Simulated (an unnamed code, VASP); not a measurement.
# Co: VASP beside the unnamed code, part 2 of 2

Wanted: the spread between two codes on one cell, functional and k mesh.  The cell comes out of the VASP series on this material, whose earlier steps may have relaxed, scaled or displaced it; both programs get it as it stands.

VASP 6.6.1 and the unnamed code.

So far: The structure; the unnamed code: relaxation of cell and atoms, LDA; VASP: relaxation of cell and atoms, LDA.

## Step 3: VASP: relaxation of cell and atoms, LDA (continued)

Level of this step: LDA, spin-polarised from a ferromagnetic start; plane waves and PAW (Co) (VASP).

Numbers of over 12 decimals in the logs are rounded to 6 here.

OUTCAR, selected parts (step 3):

```text
ion  position               nearest neighbor table
   1  0.333  0.667  0.250-   2 2.41   2 2.41   2 2.41   2 2.41   2 2.41   2 2.41
   2  0.667  0.333  0.750-   1 2.41   1 2.41   1 2.41   1 2.41   1 2.41   1 2.41

  LATTYP: Found a hexagonal cell.
 ALAT       =     2.4281495574
 C/A-ratio  =     1.6096216781

 Subroutine GETGRP returns: Found 24 space group operations
 (whereof 12 operations were pure point group operations)

The static configuration has the point symmetry D_3d.
 The point group associated with its full space group is D_6h.

 Found    150 irreducible k-points:

   k-points           NKPTS =    150   k-points in BZ     NKDIM =    150   number of bands    NBANDS=     19

   dimension x,y,z NGX =    18 NGY =   18 NGZ =   30
   dimension x,y,z NGXF=    36 NGYF=   36 NGZF=   60

   ENCUT  =  500.0 eV  36.75 Ry    6.06 a.u.   4.43  4.43  7.13*2*pi/ulx,y,z

   NELECT =      18.0000    total number of electrons

 k-points in reciprocal lattice and weights: Automatic mesh
   0.00000000  0.00000000  0.00000000       0.000
   0.06250000  0.00000000  0.00000000       0.003
   0.12500000  0.00000000  0.00000000       0.003
   0.18750000  0.00000000  0.00000000       0.003
   0.25000000  0.00000000  0.00000000       0.003
   0.31250000  0.00000000  0.00000000       0.003
   0.37500000  0.00000000  0.00000000       0.003
   0.43750000  0.00000000  0.00000000       0.003
   0.50000000  0.00000000  0.00000000       0.001
[...]
0.37500000  0.25000000  0.50000000       0.003
   0.31250000  0.31250000  0.50000000       0.003

 average (electrostatic) potential at core
       1 -77.0443       2 -77.0443

 E-fermi :  11.1476

 spin component 1
 k-point     1 :       0.0000    0.0000    0.0000
  band No.  band energies     occupation
    ...
      8       9.3423      1.00000
      9       9.3423      1.00000
     10      10.6367      1.00000
     11      10.6367      1.00000
     12      11.0985      0.91755
     13      18.4460      0.00000
     14      33.7765      0.00000
     15      37.0777      0.00000
     16      37.0777      0.00000
     17      37.1382      0.00000
    ...

 k-point     2 :       0.0625    0.0000    0.0000
  band No.  band energies     occupation
    ...
      7       9.0234      1.00000
      8       9.2554      1.00000
      9       9.2944      1.00000
     10       9.9022      1.00000
     11      10.6581      1.00000
     12      12.0119      0.00000
     13      18.4643      0.00000
     14      32.9226      0.00000
     15      35.0321      0.00000
     16      35.4936      0.00000
    ...

 k-point     3 :       0.1250    0.0000    0.0000
  band No.  band energies     occupation
    ...
      7       8.9852      1.00000
      8       9.1669      1.00000
      9       9.2112      1.00000
     10       9.4195      1.00000
     11      10.7102      1.00000
     12      13.2457      0.00000
     13      18.5260      0.00000
     14      30.3613      0.00000
     15      33.5338      0.00000
     16      34.0776      0.00000
    ...

 k-point     4 :       0.1875    0.0000    0.0000
  band No.  band energies     occupation
    ...
      7       9.2053      1.00000
      8       9.2298      1.00000
      9       9.2574      1.00000
     10       9.5008      1.00000
     11      10.7709      1.00000
     12      14.5991      0.00000
     13      18.6474      0.00000
     14      27.4366      0.00000
     15      31.7141      0.00000
     16      33.4162      0.00000
    ...

 k-point     5 :       0.2500    0.0000    0.0000
  band No.  band energies     occupation
    ...
      7       9.0652      1.00000
      8       9.6173      1.00000
      9       9.6417      1.00000
     10       9.8582      1.00000
     11      10.8246      1.00000
     12      16.0535      0.00000
     13      18.8291      0.00000
     14      24.6341      0.00000
     15      30.0906      0.00000
     16      32.2079      0.00000
    ...

 k-point     6 :       0.3125    0.0000    0.0000
  band No.  band energies     occupation
    ...
      7       8.9126      1.00000
      8      10.0518      1.00000
      9      10.1819      1.00000
     10      10.2388      1.00000
     11      10.8651      1.00000
     12      17.5920      0.00000
     13      18.8981      0.00000
     14      22.2860      0.00000
     15      28.7144      0.00000
     16      29.8408      0.00000
    ...

  Total        0.0044487      0.0044487      0.0055176     -0.0000000     -0.0000000      0.0000000
  in kB        0.3571633      0.3571633      0.4429790     -0.0000000     -0.0000000      0.0000000
  external PRESSURE =       0.3857685 kB  Pullay stress =       0.0000000 kB

  energy-cutoff  :      500.00
  volume of cell :       19.96
      direct lattice vectors                 reciprocal lattice vectors
     2.428149557  0.000000000  0.000000000     0.411836247  0.237773768  0.000000000
    -1.214074779  2.102839201  0.000000000     0.000000000  0.475547536  0.000000000
     0.000000000  0.000000000  3.908402165     0.000000000  0.000000000  0.255859033

 POSITION                                       TOTAL-FORCE (eV/Angst)
 -----------------------------------------------------------------------------------
     -0.00000      1.40189      0.97710         0.000000      0.000000      0.000000
      1.21407      0.70095      2.93130        -0.000000     -0.000000      0.000000
 -----------------------------------------------------------------------------------
    total drift:                                0.000000     -0.000000     -0.000000

  FREE ENERGIE OF THE ION-ELECTRON SYSTEM (eV)
  ---------------------------------------------------
  free  energy   TOTEN  =       -16.2534114540 eV

  energy  without entropy=      -16.2514383419  energy(sigma->0) =      -16.25242490

 reached required accuracy - stopping structural energy minimisation

 total charge
# of ion       s       p       d       tot
------------------------------------------
    1        0.525   0.593   7.340   8.458
    2        0.525   0.593   7.340   8.458
--------------------------------------------------
tot          1.050   1.185  14.681  16.916

 magnetization (x)
# of ion       s       p       d       tot
------------------------------------------
    1       -0.013  -0.040   1.551   1.498
    2       -0.013  -0.040   1.551   1.498
--------------------------------------------------
tot         -0.027  -0.079   3.102   2.996

[... 6 further parts left out ...]
```

CONTCAR:

```
Co
   1.00000000000000
     2.4281495573999998    0.0000000000000000    0.0000000000000000
    -1.2140747786999999    2.1028392011000001    0.0000000000000000
     0.0000000000000000    0.0000000000000000    3.9084021652000001
  Co
     2
Direct
     0.3333333300000021    0.6666666699999979    0.2500000000000000
     0.6666666699999979    0.3333333300000021    0.7500000000000000
```

The run keeps the 24 symmetry operations of its start, so it cannot find a distortion of lower symmetry.

## Step 4: Differences

Known differences besides the PAW data sets themselves: the two LDA forms differ slightly; both relaxations stop at a tolerance, which leaves soft axes loose, and VASP keeps its plane-wave basis; the data sets hold 34 valence electrons in the unnamed code (default PAW (the set named soft_2) files) and 18 in VASP; the cutoff is 420 eV in the unnamed code and 500 eV in VASP; the unnamed code makes its cores anew for this functional, VASP keeps those of its LDA data sets; the unnamed code adds a Pulay correction to the stress that steers its cell, VASP none; site moments are counted in spheres of each program's own size. Total energies have different zeros and are not compared.

The two programs side by side:

```csv
quantity,unnamed code,VASP,difference
volume (Å³),20.03,19.96,+0.39 %
"edge a after relaxation, in the typed setting (Å)",2.430,2.428,+0.10 %
"edge c after relaxation, in the typed setting (Å)",3.916,3.908,+0.20 %
total moment (μB),3.05,3.01,+0.04
moment on Co1 (μB),1.57,1.50,+0.07
moment on Co2 (μB),1.57,1.50,+0.07
```

The walks stopped with 0.02 GPa left in the unnamed code and 0.04 GPa in VASP; each walk ends within a tolerance, so the volume difference is uncertain by about these residues over the bulk modulus, most in soft cells.

## Step 5: Outcome

* difference in volume (relaxation of cell and atoms, LDA): 0.39 %

In words: The difference in volume is 0.39 % (relaxation of cell and atoms, LDA), within the 1.2 % picked in this series as the mark of a large difference, as far as the stopping tolerances let one tell. Differences of this kind measure data sets and numerical settings, not the functional's error against experiment.

What the underlying runs cost (cell relaxation, LDA, spin-polarised, Co, 2 atoms, k-mesh 16×16×8), on shared hosts:

| program | cutoff | hardware | wall time |
| --- | --- | --- | --- |
| VASP | 500 eV | 4 MPI ranks of AMD EPYC 7R43 (Zen 3) | not given |
| unnamed code | 420 eV | 4 threads of Arm Neoverse V1 | 10 s |

[Lines on the potential files, build, host, timing and source positions are cut from VASP's logs without a mark.]

[Logs are printed without paths, hosts, clocks, repeated set-up lines and the standing remarks that a program may print on its own settings, such as how far it seeks lower states.]

[Hosts, paths, dates, database ids (printed as entryN), source tags and the programs' standing remarks are cut or masked in the printed files.]
